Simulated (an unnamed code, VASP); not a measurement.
# InGaSeS: VASP beside the unnamed code, part 2 of 2

Wanted: the spread between two codes on one cell, functional and k mesh. Of the first pair: The structure shown is the start of the unnamed-code relaxation below; VASP solves that cell, so the two are compared at the walk's first step.

VASP 6.6.1 and the unnamed code.

So far: The structure; the unnamed code: relaxation, PBE; VASP: single point, PBE, start cell, pair 1.

## (3) VASP: single point, PBE, start cell, pair 1 (continued)

Level of this step: PBE; plane waves and PAW (In_d, Se, Ga_d, S) (VASP).

Numbers of over 12 decimals in the logs are rounded to 6 here.

Parts of OUTCAR (step 3):

```text
ion  position               nearest neighbor table
   1  0.667  0.333  0.349-   4 2.48   4 2.48   4 2.48   3 2.57
   2  0.000  0.000  0.235-   3 2.56   3 2.56   3 2.56
   3  0.667  0.333  0.273-   2 2.56   2 2.56   2 2.56   1 2.57
   4  0.000  0.000  0.381-   1 2.48   1 2.48   1 2.48

  LATTYP: Found a hexagonal cell.
 ALAT       =     3.8702430000
 C/A-ratio  =     8.6785511917

 Subroutine GETGRP returns: Found  6 space group operations
 (whereof  6 operations were pure point group operations)

The static configuration has the point symmetry C_3v.

 Found     10 irreducible k-points:

   k-points           NKPTS =     10   k-points in BZ     NKDIM =     10   number of bands    NBANDS=     25

   dimension x,y,z NGX =    28 NGY =   28 NGZ =  224
   dimension x,y,z NGXF=    56 NGYF=   56 NGZF=  448

   ENCUT  =  400.0 eV  29.40 Ry    5.42 a.u.   6.31  6.31 54.77*2*pi/ulx,y,z

   NELECT =      38.0000    total number of electrons

 k-points in reciprocal lattice and weights: Automatic mesh
   0.00000000  0.00000000  0.00000000       0.016
   0.12500000 -0.00000000  0.00000000       0.094
   0.25000000 -0.00000000  0.00000000       0.094
   0.37500000 -0.00000000  0.00000000       0.094
   0.50000000 -0.00000000  0.00000000       0.047
   0.12500000  0.12500000  0.00000000       0.094
   0.25000000  0.12500000  0.00000000       0.188
   0.37500000  0.12500000  0.00000000       0.188
   0.25000000  0.25000000  0.00000000       0.094
   0.37500000  0.25000000  0.00000000       0.094

 dipolmoment           0.000000      0.000000     -0.010415 electrons x Angstroem

 average (electrostatic) potential at core
       1-104.5074       2 -61.1607       3 -73.4135       4 -94.7985

 E-fermi :  -2.9092

 k-point     1 :       0.0000    0.0000    0.0000
  band No.  band energies     occupation
    ...
     15      -5.0851      2.00000
     16      -5.0851      2.00000
     17      -4.0216      2.00000
     18      -4.0216      2.00000
     19      -3.9332      2.00000
     20      -2.0991      0.00000
     21      -0.8683      0.00000
     22       1.0842      0.00000
     23       1.0842      0.00000
     24       1.7160      0.00000
    ...

 k-point     2 :       0.1250   -0.0000    0.0000
  band No.  band energies     occupation
    ...
     15      -5.7916      2.00000
     16      -5.2641      2.00000
     17      -4.9257      2.00000
     18      -4.2259      2.00000
     19      -3.8368      2.00000
     20      -1.3973      0.00000
     21      -0.2609      0.00000
     22       0.5503      0.00000
     23       1.2832      0.00000
     24       1.7687      0.00000
    ...

 k-point     3 :       0.2500   -0.0000    0.0000
  band No.  band energies     occupation
    ...
     15      -6.5990      2.00000
     16      -5.6948      2.00000
     17      -5.6530      2.00000
     18      -4.6454      2.00000
     19      -3.9478      2.00000
     20      -1.1012      0.00000
     21      -0.7192      0.00000
     22       1.1248      0.00000
     23       1.4025      0.00000
     24       1.5429      0.00000
    ...

  Total        0.5275532      0.5275529      1.4687398      0.0000001      0.0000000      0.0000000
  in kB        1.9399224      1.9399216      5.4008608      0.0000003      0.0000000      0.0000000
  external PRESSURE =       3.0935683 kB  Pullay stress =       0.0000000 kB

  energy-cutoff  :      400.00
  volume of cell :      435.70
      direct lattice vectors                 reciprocal lattice vectors
     3.870243000  0.000000000  0.000000000     0.258381709  0.149176744  0.000000000
    -1.935121000  3.351728000  0.000000000     0.000000000  0.298353566  0.000000000
     0.000000000  0.000000000 33.588102000     0.000000000  0.000000000  0.029772447

 POSITION                                       TOTAL-FORCE (eV/Angst)
 -----------------------------------------------------------------------------------
      1.93512      1.11724     11.73200        -0.000000      0.000000     -0.394922
      0.00000      0.00000      7.90956         0.000000     -0.000000      0.669261
      1.93512      1.11724      9.16412         0.000000     -0.000000     -1.209619
      0.00000      0.00000     12.80361         0.000000     -0.000000      0.935281
 -----------------------------------------------------------------------------------
    total drift:                                0.000502     -0.000268      0.002864

  FREE ENERGIE OF THE ION-ELECTRON SYSTEM (eV)
  ---------------------------------------------------
  free  energy   TOTEN  =       -15.1731096070 eV

  energy  without entropy=      -15.1731096016  energy(sigma->0) =      -15.17310960

 vacuum level on the upper side and lower side of the slab         2.116         2.261

 total charge
# of ion       s       p       d       tot
------------------------------------------
    1        0.843   0.738   9.911  11.492
    2        1.473   2.302   0.023   3.797
    3        0.904   0.671   9.974  11.549
    4        1.344   2.390   0.000   3.734
--------------------------------------------------
tot          4.564   6.100  19.908  30.573

[... 3 further parts left out ...]
```

## (4) Comparison

Known differences besides the potentials themselves: the unnamed code cuts the interaction across the vacuum, VASP repeats the sheet with a dipole correction (LDIPOL); the data sets hold 48 valence electrons in the unnamed code (on its default PAW (the set named soft_2) files) and 38 in VASP; the cutoff is 420 eV in the unnamed code and 400 eV in VASP. Total energies have different zeros and are not compared.

Forces (eV/Å; atoms numbered as in POSCAR):

| atom | unnamed code x, y, z | VASP x, y, z |
| --- | --- | --- |
| In1 | 0.000, 0.000, -0.389 | 0.000, 0.000, -0.395 |
| Se2 | 0.000, 0.000, 0.691 | 0.000, 0.000, 0.669 |
| Ga3 | 0.000, 0.000, -1.228 | 0.000, 0.000, -1.210 |
| S4 | 0.000, 0.000, 0.927 | 0.000, 0.000, 0.935 |

The forces differ by 8.8 meV/Å r.m.s., which is 1.8 % of the r.m.s. force of 0.495 eV/Å (both taken over all components). Where the cell holds vacuum, a pressure given here is an average over it and none of the material.

## (5) the unnamed code: relaxation, PBE

This run makes the geometry at which the two programs are then compared.

The structure compared here is the end of the unnamed-code relaxation.

This is the run of step 2 again, met here at its other cell.

## (6) VASP: single point, PBE, relaxed cell, pair 2

The same cell, functional, mesh and smearing now go to VASP, with its own data sets.

INCAR reads:

```
SYSTEM = InGaSeS
PREC = Accurate
ENCUT = 400
EDIFF = 1E-06
NELM = 120
ISMEAR = -1
SIGMA = 0.05
LREAL = .FALSE.
ALGO = Normal
GGA = PE
NBANDS = 25
LORBIT = 11
LWAVE = .FALSE.
LCHARG = .FALSE.
ISIF = 2
LDIPOL = .TRUE.
IDIPOL = 3
DIPOL = 0.5 0.5 0.31
LVHAR = .TRUE.
LASPH = .TRUE.
GGA_COMPAT = .FALSE.
EFERMI = MIDGAP
NELMDL = -8
KPAR = 2
```

POSCAR reads:

```
InGaSeS
1.0
    3.8676514370      0.0000000000      0.0000000000
   -1.9338257185      3.3494843974      0.0000000000
    0.0000000000      0.0000000000     33.5881015840
In Se Ga S
1 1 1 1
Direct
    0.6666666667      0.3333333333      0.3488505019
    0.0000000000      0.0000000000      0.2354187809
    0.6666666667      0.3333333333      0.2698686780
    0.0000000000      0.0000000000      0.3846721241
```

KPOINTS reads:

```
Automatic mesh
0
Gamma
8 8 1
0 0 0
```

PAW data sets: In_d, Se, Ga_d and S (PBE family, release 64).

Command:

```sh
mpirun -np 2 vasp_std
```

The program printed:

```text
[... set-up lines as in an earlier step ...]
 entering main loop
       N       E                     dE             d eps       ncg     rms          rms(c)
DAV:   1     0.259544459261E+03    0.25954E+03   -0.13950E+04   588   0.101E+03
DAV:   2     0.164561698759E+02   -0.24309E+03   -0.23958E+03   623   0.259E+02
DAV:   3    -0.148202622725E+02   -0.31276E+02   -0.31059E+02   650   0.108E+02
DAV:   4    -0.158130585489E+02   -0.99280E+00   -0.99176E+00   728   0.234E+01
[...]
DAV:  24    -0.152882841215E+02   -0.22813E-05   -0.35253E-08   430   0.825E-04    0.265E-04
DAV:  25    -0.152882856291E+02   -0.15076E-05   -0.28694E-08   404   0.889E-04    0.123E-04
DAV:  26    -0.152882861287E+02   -0.49964E-06   -0.69363E-09   392   0.603E-04
   1 F= -.15288286E+02 E0= -.15288286E+02  d E =-.139465E-07
```

From OUTCAR (step 6):

```text
  Total       -0.0888140     -0.0888140     -0.0485491      0.0000000      0.0000000      0.0000000
  in kB       -0.3270252     -0.3270252     -0.1787643      0.0000000      0.0000000      0.0000000
  external PRESSURE =      -0.2776049 kB  Pullay stress =       0.0000000 kB

 POSITION                                       TOTAL-FORCE (eV/Angst)
 -----------------------------------------------------------------------------------
      1.93383      1.11649     11.71723        -0.000000     -0.000000      0.001621
      0.00000      0.00000      7.90727        -0.000000      0.000000     -0.018125
      1.93383      1.11649      9.06438         0.000000     -0.000000      0.014342
      0.00000      0.00000     12.92041        -0.000000     -0.000000      0.002162
 -----------------------------------------------------------------------------------
    total drift:                                0.000002     -0.000001     -0.003046

  FREE ENERGIE OF THE ION-ELECTRON SYSTEM (eV)
  ---------------------------------------------------
  free  energy   TOTEN  =       -15.2882861287 eV

  energy  without entropy=      -15.2882861148  energy(sigma->0) =      -15.28828612

[... 1 part as in an earlier step ...]

[... 2 further parts left out ...]
[key lines of the parts left out:]
E-fermi :  -3.0017
```

## (7) Side by side

What differs besides the data sets and the points named for the pairs above, as far as they apply: the data sets hold 48 valence electrons in the unnamed code (on its default PAW (the set named soft_2) files) and 38 in VASP. Total energies have different zeros and are not compared.

Compared:

| quantity | unnamed code | VASP | difference |
| --- | --- | --- | --- |
| gap on the k mesh (eV) | 1.645 | 1.639 | +0.006 |

The largest component of a force difference here is 24 meV/Å. A gap on the mesh is an upper bound, since the band edges may lie between its points. Where the cell holds vacuum, a pressure given here is an average over it and none of the material.

## (8) Outcome

| Item | Value |
| --- | --- |
| r.m.s. force difference (single point, PBE, start cell, pair 1) | 1.8 % of the r.m.s. force |
| difference in gap on the k mesh (single point, PBE, relaxed cell, pair 2) | 0.0065 eV |
| r.m.s. force difference (single point, PBE, relaxed cell, pair 2) | 9.2 meV/Å |

What this shows: The r.m.s. force difference is 9.2 meV/Å (single point, PBE, relaxed cell, pair 2), within the 12 meV/Å picked in this series as the mark of a large difference. The data sets hold unlike numbers of valence electrons (48 in the unnamed code and 38 in VASP), so part of the differences may come from the potentials. Such differences can come from data sets, numerical settings and the points named under the comparisons, not from the functional's error against experiment.

[Lines on the potential files, build, host, timing and source positions are cut from VASP's logs without a mark.]

[Logs are printed without paths, hosts, clocks, repeated set-up lines and the standing remarks that a program may print on its own settings, such as how far it seeks lower states.]

[Hosts, paths, dates, database ids (printed as entryN), source tags and the programs' standing remarks are cut or masked in the printed files.]

[VASP runs that did not converge can be left out without a line of their own.]
